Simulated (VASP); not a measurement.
# Ga16As15HC (a cell with a defect) in VASP: further runs

Ga16As15HC (a cell with a defect) is run at these levels: HSE06; tasks: single point.

All numbers are computed with VASP 6.6.1; they aren't measurements. Logs are shortened: lines on timing, memory, paths and dates and some standing lists are left out, and cuts for length are marked.

**1. The cell of the first run**

The cell holds a defect, 33 atoms: a = 9.950 Å, b = 9.950 Å, c = 9.950 Å, α = 109.47°, β = 109.47°, γ = 109.47°.

**2. Single point, HSE06**

File POSCAR:

```
Ga16As15HC
1.0
   -5.7448161600      5.7448161600     -5.7448161600
    5.7448161600      5.7448161600      5.7448161600
    5.7448161600     -5.7448161600     -5.7448161600
Ga As C H
16 15 1 1
Direct
    0.0044111610     -0.0008100560     -0.0008805730
   -0.0036031000      0.2464482630      0.7518716410
    0.0589071460      0.4996766130      0.4996046140
   -0.0035946200      0.7519445700      0.2463796520
    0.2496278980      0.0051716180      0.7528412150
    0.2535269450      0.2480881100      0.4996088440
    0.2535140650      0.4996735580      0.2480087660
    0.2496333150      0.7529145530      0.0050980340
    0.5048998280      0.0001666880      0.4996068310
    0.5236240160      0.2871039810      0.2870373820
    0.5049021790      0.4996793250      0.0001030090
    0.5051199280      0.7512655090      0.7511978110
    0.7441426670     -0.0058199620      0.2473468340
    0.7441334600      0.2474093290     -0.0058898220
    0.7361944570      0.4996808200      0.7121748400
    0.7361892000      0.7122452220      0.4996074470
   -0.0088499690     -0.0118520740      0.7420768380
    0.0001119980      0.2428837720      0.4996093390
    0.0000982340      0.4996757020      0.2428126280
   -0.0088469240      0.7421458010     -0.0119255940
    0.2520494490     -0.0017453620      0.4996082730
    0.2511731790      0.2510047330      0.2509329500
    0.2520482410      0.4996802900     -0.0018188930
    0.2569094670      0.7564739940      0.7564004680
    0.5026923160      0.0112085760      0.2536096270
    0.5026828630      0.2536745160      0.0111331590
    0.4998506210      0.4996784740      0.7482884190
    0.4998397960      0.7483480390      0.4996015660
    0.7534739590      0.0010996060      0.0010320450
    0.7486843450      0.2572115290      0.7456081830
    0.7486904270      0.7456756560      0.2571393260
    0.7147666340      0.4996789800      0.4996118340
    0.8005056450      0.4996818580      0.4996136030
```

File INCAR.step1:

```
SYSTEM = Ga16As15HC
  PREC = Accurate
  ENCUT = 520
  EDIFF = 1E-5
  ISMEAR = -1
  SIGMA = 0.01
  LREAL = Auto
  LASPH = .True.
  NELM = 100
  ALGO = Normal
  ISIF = 2
  LWAVE = .True.
  LCHARG = .False.
  GGA = PE
  NBANDS = 166
  LUSENCCL = .False.
```

File INCAR.step2:

```
SYSTEM = Ga16As15HC
  PREC = Accurate
  ENCUT = 520
  EDIFF = 1E-7
  ISMEAR = -1
  SIGMA = 0.01
  LREAL = Auto
  LASPH = .True.
  NELM = 100
  ALGO = Normal
  ISIF = 2
  LWAVE = .False.
  LCHARG = .False.
  GGA = PE
  LHFCALC = .True.
  HFSCREEN = 0.2079
  PRECFOCK = Fast
  ISTART = 1
  NBANDS = 166
  LUSENCCL = .False.
```

File KPOINTS:

```
Automatic mesh
0
Gamma
  1 1 1
  0 0 0
```

Potentials or basis: VASP PAW PBE potentials, release 64 (Ga_d, As, C, H).

Run with:

```
$ cat potpaw_PBE.64/Ga_d/POTCAR potpaw_PBE.64/As/POTCAR potpaw_PBE.64/C/POTCAR potpaw_PBE.64/H/POTCAR > POTCAR
$ cp INCAR.step1 INCAR
$ mpirun -np 1 vasp_gam > vasp.out
$ cp INCAR.step2 INCAR
$ mpirun -np 1 vasp_gam > vasp.out
```

OUTCAR:

```text
SYSTEM = Ga16As15HC
   PREC = Accurate
   ENCUT = 520
   EDIFF = 1E-7
   ISMEAR = -1
   LREAL = Auto
   LASPH = .True.
   NELM = 100
   ISIF = 2
   GGA = PE
   LHFCALC = .True.
   HFSCREEN = 0.2079
   PRECFOCK = Fast
   ISTART = 1

 ion  position               nearest neighbor table
   1  0.004  0.999  0.999-  17 2.48  20 2.48  22 2.49  29 2.51
   2  0.996  0.246  0.752-  30 2.48  23 2.51  18 2.51  17 2.52
   3  0.059  0.500  0.500-  19 2.42  18 2.42  24 2.42
   4  0.996  0.752  0.246-  31 2.48  21 2.51  19 2.51  20 2.52
   5  0.250  0.005  0.753-  17 2.48  21 2.51  24 2.51  26 2.52
   6  0.254  0.248  0.500-  22 2.48  27 2.48  21 2.48  18 2.50
   7  0.254  0.500  0.248-  22 2.48  28 2.48  23 2.48  19 2.50
   8  0.250  0.753  0.005-  20 2.48  23 2.51  24 2.51  25 2.52
   9  0.505  0.000  0.500-  25 2.48  30 2.48  28 2.49  21 2.51
[... 21 lines left out ...]
  31  0.749  0.746  0.257-  11 2.48   4 2.48  13 2.52  16 2.58
  32  0.715  0.500  0.500-  33 0.85  15 2.05  16 2.05  10 2.05
  33  0.801  0.500  0.500-  32 0.85

  LATTYP: Found a body centered cubic cell.
 ALAT       =    11.4896323200

  Lattice vectors:

 A1 = (  -5.7448161600,   5.7448161600,  -5.7448161600)
 A2 = (   5.7448161600,   5.7448161600,   5.7448161600)
 A3 = (   5.7448161600,  -5.7448161600,  -5.7448161600)

Analysis of symmetry for initial positions (statically):
=====================================================================
 Subroutine PRICEL returns:
 Original cell was already a primitive cell.

 Routine SETGRP: Setting up the symmetry group for a
 body centered cubic supercell.

 Subroutine GETGRP returns: Found  1 space group operations
 (whereof  1 operations were pure point group operations)
 out of a pool of 48 trial point group operations.

The static configuration has the point symmetry C_1 .

Analysis of symmetry for dynamics (positions and initial velocities):
=====================================================================
 Subroutine PRICEL returns:
 Original cell was already a primitive cell.

 Routine SETGRP: Setting up the symmetry group for a
 body centered cubic supercell.

 Subroutine GETGRP returns: Found  1 space group operations
 (whereof  1 operations were pure point group operations)
 out of a pool of 48 trial point group operations.

The dynamic configuration has the point symmetry C_1 .

 Subroutine INISYM returns: Found  1 space group operations
 (whereof  1 operations are pure point group operations),
 and found     1 'primitive' translations

----------------------------------------------------------------------------------------

                                     Primitive cell

  volume of cell :     758.3827

  direct lattice vectors                    reciprocal lattice vectors
    -5.744816160  5.744816160 -5.744816160     0.000000000  0.087034987 -0.087034987
     5.744816160  5.744816160  5.744816160     0.087034987  0.087034987  0.000000000
     5.744816160 -5.744816160 -5.744816160     0.087034987  0.000000000 -0.087034987

  length of vectors
     9.950313469  9.950313469  9.950313469     0.123086059  0.123086059  0.123086059

  position of ions in fractional coordinates (direct lattice)
     0.004411161  0.999189944  0.999119427
     0.996396900  0.246448263  0.751871641
     0.058907146  0.499676613  0.499604614
     0.996405380  0.751944570  0.246379652
     0.249627898  0.005171618  0.752841215
     0.253526945  0.248088110  0.499608844
[... 25 lines left out ...]
     0.714766634  0.499678980  0.499611834
     0.800505645  0.499681858  0.499613603

  ion indices of the primitive-cell ions
   primitive index   ion index
                 1           1
                 2           2
                 3           3
                 4           4
                 5           5
                 6           6
[... 25 lines left out ...]
                32          32
                33          33

----------------------------------------------------------------------------------------

 KPOINTS: Automatic mesh

Automatic generation of k-mesh.
 Grid dimensions read from file:
 generate k-points for:    1    1    1

 Generating k-lattice:

  Cartesian coordinates                     Fractional coordinates (reciprocal lattice)
     0.000000000  0.087034987 -0.087034987     1.000000000  0.000000000  0.000000000
     0.087034987  0.087034987  0.000000000     0.000000000  1.000000000  0.000000000
     0.087034987  0.000000000 -0.087034987     0.000000000  0.000000000  1.000000000

  Length of vectors
     0.123086059  0.123086059  0.123086059

  Shift w.r.t. Gamma in fractional coordinates (k-lattice)
     0.000000000  0.000000000  0.000000000

 Subroutine IBZKPT returns following result:
 ===========================================

 Found      1 irreducible k-points:

 Following reciprocal coordinates:
            Coordinates               Weight
  0.000000  0.000000  0.000000      1.000000
   k-points           NKPTS =      1   k-points in BZ     NKDIM =      1   number of bands    NBANDS=    166
   number of dos      NEDOS =    301   number of ions     NIONS =     33
   total plane-waves  NPLWV = 512000
   dimension x,y,z NGX =    80 NGY =   80 NGZ =   80
   dimension x,y,z NGXF=   160 NGYF=  160 NGZF=  160
   ions per type =              16  15   1   1
   NGX,Y,Z   is equivalent  to a cutoff of  13.37, 13.37, 13.37 a.u.
   NGXF,Y,Z  is equivalent  to a cutoff of  26.73, 26.73, 26.73 a.u.
 SYSTEM =  Ga16As15HC
   PREC   = accura    normal or accurate (medium, high low for compatibility)
   ISTART =      1    job   : 0-new  1-cont  2-samecut
   ICHARG =      0    charge: 1-file 2-atom 10-const
   ISPIN  =      1    spin polarized calculation?
   LNONCOLLINEAR =      F non collinear calculations
   LSORBIT =      F    spin-orbit coupling
   LASPH  =      T    aspherical Exc in radial PAW
   ENCUT  =  520.0 eV  38.22 Ry    6.18 a.u.  18.50 18.50 18.50*2*pi/ulx,y,z
   NELM   =    100;   NELMIN=  2; NELMDL=  0     # of ELM steps
   EDIFF  = 0.1E-06   stopping-criterion for ELM
   LREAL  =      T    real-space projection
   EDIFFG = 0.1E-05   stopping-criterion for IOM
   NSW    =      0    number of steps for IOM
   IBRION =     -1    ionic relax: 0-MD 1-quasi-New 2-CG
   NFREE  =      0    steps in history (QN), initial steepest desc. (CG)
   ISIF   =      2    stress and relaxation
   ISYM   =      3    0-nonsym 1-usesym 2-fastsym
   POTIM  = 0.5000    time-step for ionic-motion
   TEBEG  =    0.0;   TEEND  =   0.0 temperature during run
   PSTRESS=    0.0 pullay stress
   NELECT =     288.0000    total number of electrons
   NUPDOWN=      -1.0000    fix difference up-down
   EMIN   =  10.00;   EMAX   =-10.00  energy-range for DOS
   EFERMI =   0.00;   METHOD = LEGACY
   ISMEAR =    -1;   SIGMA  =   0.01  broadening in eV -4-tet -1-fermi 0-gaus
   EFERMI_NEDOS =   21; number of points for ismear=-14 and -15
   IALGO  =     38    algorithm
   IMIX   =      1    mixing-type and parameters
     AMIX     =   0.40;   BMIX     =  1.00
     AMIX_MAG =   1.60;   BMIX_MAG =  1.00
  volume/ion in A,a.u.               =      22.98       155.09
  Fermi-wavevector in a.u.,A,eV,Ry     =   1.185522  2.240311 19.122469  1.405462
  Thomas-Fermi vector in A             =   2.321714
   LORBIT       =      0    0 simple, 1 ext, 2 COOP (PROOUT), +10 PAW based schemes
   GGA     = PE    functional components
   LHFCALC =     T    Hartree Fock is set to
   PRECFOCK=fast      Normal, Fast or Accurate (Low or Medium for compatibility)
   ENCUT4O =  -1.0   cutoff for four orbital integrals eV
   NKREDX  =     1    reduce k-point grid by
   NKREDY  =     1    reduce k-point grid by
   NKREDZ  =     1    reduce k-point grid by
   AEXX    =    0.2500 exact exchange contribution
   HFSCREEN=    0.2079 screening length (either q_TF or 0.3 A-1)
   HFSCREENC=   0.2079 screening length for correlation (either q_TF or 0.3 A-1)
   ENCUTFOCK=  -1.0 apply spherical cutoff to Coloumb kernel
   IVDW    =     0    specifies the selected vdW correction
   LEPSILON=     F    determine dielectric tensor
   LRPA    =     F    only Hartree local field effects (RPA)
 non-spin polarized calculation
  energy-cutoff  :      520.00
  volume of cell :      758.38
 maximum number of plane-waves:     10237
 NGX is ok and might be reduce to    80
  NGX = 40; NGY = 40; NGZ = 40

 number of electron     288.0000051 magnetization

 Free energy of the ion-electron system (eV)
  ---------------------------------------------------
  ext. energy  EPLUGINS =         0.00000000
  ---------------------------------------------------
  free energy    TOTEN  =      -159.15023172 eV

  energy without entropy =     -159.15023172  energy(sigma->0) =     -159.15023172

 E-fermi :   3.2231     XC(G=0):  -7.7334

 val. band max:        2.8990702723   @ k =   0.0000   0.0000   0.0000
 cond. band min:       4.0018057226   @ k =   0.0000   0.0000   0.0000
 fundamental gap:      1.1027354503
 Fermi energy:         3.2231483419

 k-point     1 :       0.0000    0.0000    0.0000
  band No.  band energies     occupation
      1     -15.0723      2.00000
      2     -14.9871      2.00000
      3     -14.9871      2.00000
      4     -14.8849      2.00000
      5     -14.8848      2.00000
      6     -14.4705      2.00000
[... 148 lines left out ...]
    155       6.3241      0.00000
    156       6.3421      0.00000
 [bands above 156 left out]

------------------------ aborting loop because EDIFF is reached ----------------------------------------

  FORCE on cell =-STRESS in cart. coord.  units (eV):
  Direction    XX          YY          ZZ          XY          YZ          ZX
  --------------------------------------------------------------------------------------
  -------------------------------------------------------------------------------------
  Total      -10.6271897    -10.6292076    -10.6295806     -8.4941325     -8.4253581      8.4931572
  in kB      -22.4512547    -22.4555177    -22.4563058    -17.9449072    -17.7996127     17.9428468
  external PRESSURE =     -22.4543594 kB  Pullay stress =       0.0000000 kB

 VOLUME and BASIS-vectors are now :
 -----------------------------------------------------------------------------
  energy-cutoff  :      520.00
  volume of cell :      758.38
      direct lattice vectors                 reciprocal lattice vectors
    -5.744816160  5.744816160 -5.744816160     0.000000000  0.087034987 -0.087034987
     5.744816160  5.744816160  5.744816160     0.087034987  0.087034987  0.000000000
     5.744816160 -5.744816160 -5.744816160     0.087034987  0.000000000 -0.087034987

 POSITION                                       TOTAL-FORCE (eV/Angst)
 -----------------------------------------------------------------------------------
     11.45458      0.02575     -0.02494        -0.003891      0.003157     -0.003256
      0.01105      2.82055     -8.62768         0.006363     -0.007547     -0.008255
      5.40228      0.33882     -0.33800        -0.000429      0.002078     -0.002639
      0.01102      8.62854     -2.81979         0.006273      0.007759      0.007769
      2.92058     -2.86116     -5.72929         0.008008      0.007979      0.005755
      2.83892      0.01153     -2.90141        -0.008491      0.024035     -0.009132
[... 25 lines left out ...]
      1.63454      4.10659     -4.10582         9.414436     -9.415677      9.416459
      1.14201      4.59915     -4.59837        -9.515484      9.516826     -9.516727
 -----------------------------------------------------------------------------------
    total drift:                               -0.051318      0.025596     -0.017812

  FREE ENERGIE OF THE ION-ELECTRON SYSTEM (eV)
  ---------------------------------------------------
  free  energy   TOTEN  =      -159.1502317170 eV

  energy  without entropy=     -159.1502317170  energy(sigma->0) =     -159.15023172
```

It took 12 min on 1 × NVIDIA H100 80GB with 1 thread of AMD EPYC 7R13 (Zen 3), shared host; peak memory 1.8 GiB.

What came out:

| Quantity | Value |
| --- | --- |
| Free energy | -159.1502 eV |
| Pressure | -2.2 GPa |
| Largest force | 16.483 eV/Å |
| Band gap on the k mesh | 1.10 eV |

Forces in eV/Å, atoms in the order of the input:
```
Ga  -0.004  0.003 -0.003
Ga   0.006 -0.008 -0.008
Ga   0.000  0.002 -0.003
Ga   0.006  0.008  0.008
Ga   0.008  0.008  0.006
Ga  -0.008  0.024 -0.009
Ga  -0.008  0.009 -0.024
Ga   0.008 -0.006 -0.008
Ga  -0.003  0.005 -0.003
Ga   0.089  0.011 -0.011
Ga  -0.002  0.003 -0.005
Ga  -0.023  0.010 -0.009
Ga  -0.007 -0.008  0.006
Ga  -0.007 -0.006  0.007
Ga  -0.008  0.010  0.086
Ga  -0.009 -0.086 -0.010
As   0.014 -0.001 -0.007
As   0.037  0.019  0.038
As   0.037 -0.039 -0.021
As   0.015  0.008  0.001
As  -0.003 -0.008 -0.006
As   0.003 -0.001  0.001
As  -0.002  0.005  0.009
As  -0.020 -0.037  0.038
As   0.001 -0.015 -0.010
As   0.001  0.010  0.015
As  -0.004 -0.001  0.010
As  -0.005 -0.009  0.002
As   0.005  0.005 -0.004
As  -0.009 -0.016  0.001
As  -0.008 -0.001  0.014
C    9.414 -9.416  9.416
H   -9.515  9.517 -9.517
```

Stress tensor (GPa, compression positive):
```
-2.25 -1.79  1.79
-1.79 -2.25 -1.78
 1.79 -1.78 -2.25
```

Caveat: the k points lie up to 0.77 Å⁻¹ apart; the PAW data sets were made with another functional, which shifts forces and pressure a little.

(Continued in part 2 of 3.)
